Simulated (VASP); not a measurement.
GaIr:

```
CELL_PARAMETERS angstrom
-3.00400 0.00000 -3.00400
0.00000 -3.00400 -3.00400
-3.00400 -3.00400 0.00000
ATOMIC_POSITIONS crystal
Ga 0.49423 0.50274 0.49450
Ga 0.00245 0.99925 0.00836
Ir 0.25376 0.24969 0.24608
Ir 0.74956 0.74832 0.75106
```

The cell isn't the ideal one: all atoms moved at random, sigma 0.02 Å a component.

| Quantity | Value |
| --- | --- |
| Program | VASP 6.6.1 |
| Task | relaxation of cell and atoms |
| Functional | PBE |
| Potentials or basis | VASP PAW PBE potentials, release 64 (Ga_d, Ir) |
| Cutoff | 600 eV |
| k mesh | 6 × 6 × 6 |
| Occupations | methfessel-paxton, width 0.1 eV |
| Spin | no spin polarisation |

At the start: pressure 13.8 GPa; volume 13.55 Å³/atom.

Problem. Where does the relaxation end?

Solution. Over 9 steps the energy falls by 35.7 meV/atom and the volume is 14.31 Å³/atom (+5.6 %); space group Pm-3m (No. 221, to 0.05 Å).

Step by step:
```tsv
step	energy change (eV)	largest force (eV/Å)	pressure (GPa)	volume (Å³)
1	0.0000	0.5177	13.83	54.22
2	0.2888	0.0986	-18.38	63.92
3	-0.1321	0.3175	-0.74	57.45
4	-0.1323	0.3231	-0.37	57.34
5	-0.1322	0.3261	-0.11	57.28
6	-0.1393	0.1868	0.14	57.21
7	-0.1425	0.0217	0.43	57.13
8	-0.1420	0.0128	-0.86	57.46
9	-0.1426	0.0180	-0.02	57.23
```

Final structure:
```yaml
crystal:
  lattice:
    - [-3.05942, -0.00099, -3.05911]
    - [-0.00137, -3.05855, -3.05874]
    - [-3.05988, -3.05939, -0.00053]
  atoms:
    - { symbol: Ga, position: [0.49994, 0.50000, 0.50007] }
    - { symbol: Ga, position: [0.99997, 0.99995, 0.00009] }
    - { symbol: Ir, position: [0.24983, 0.24997, 0.25020] }
    - { symbol: Ir, position: [0.75025, 0.75008, 0.74963] }
```

The PBE cell relaxation behind this (4 atoms in its input) needed 12 min (wall time) on one MPI rank of Intel Xeon 6975P-C (Granite Rapids). The command was `mpirun -np 1 vasp_std > vasp.out`. The host was shared with other jobs.
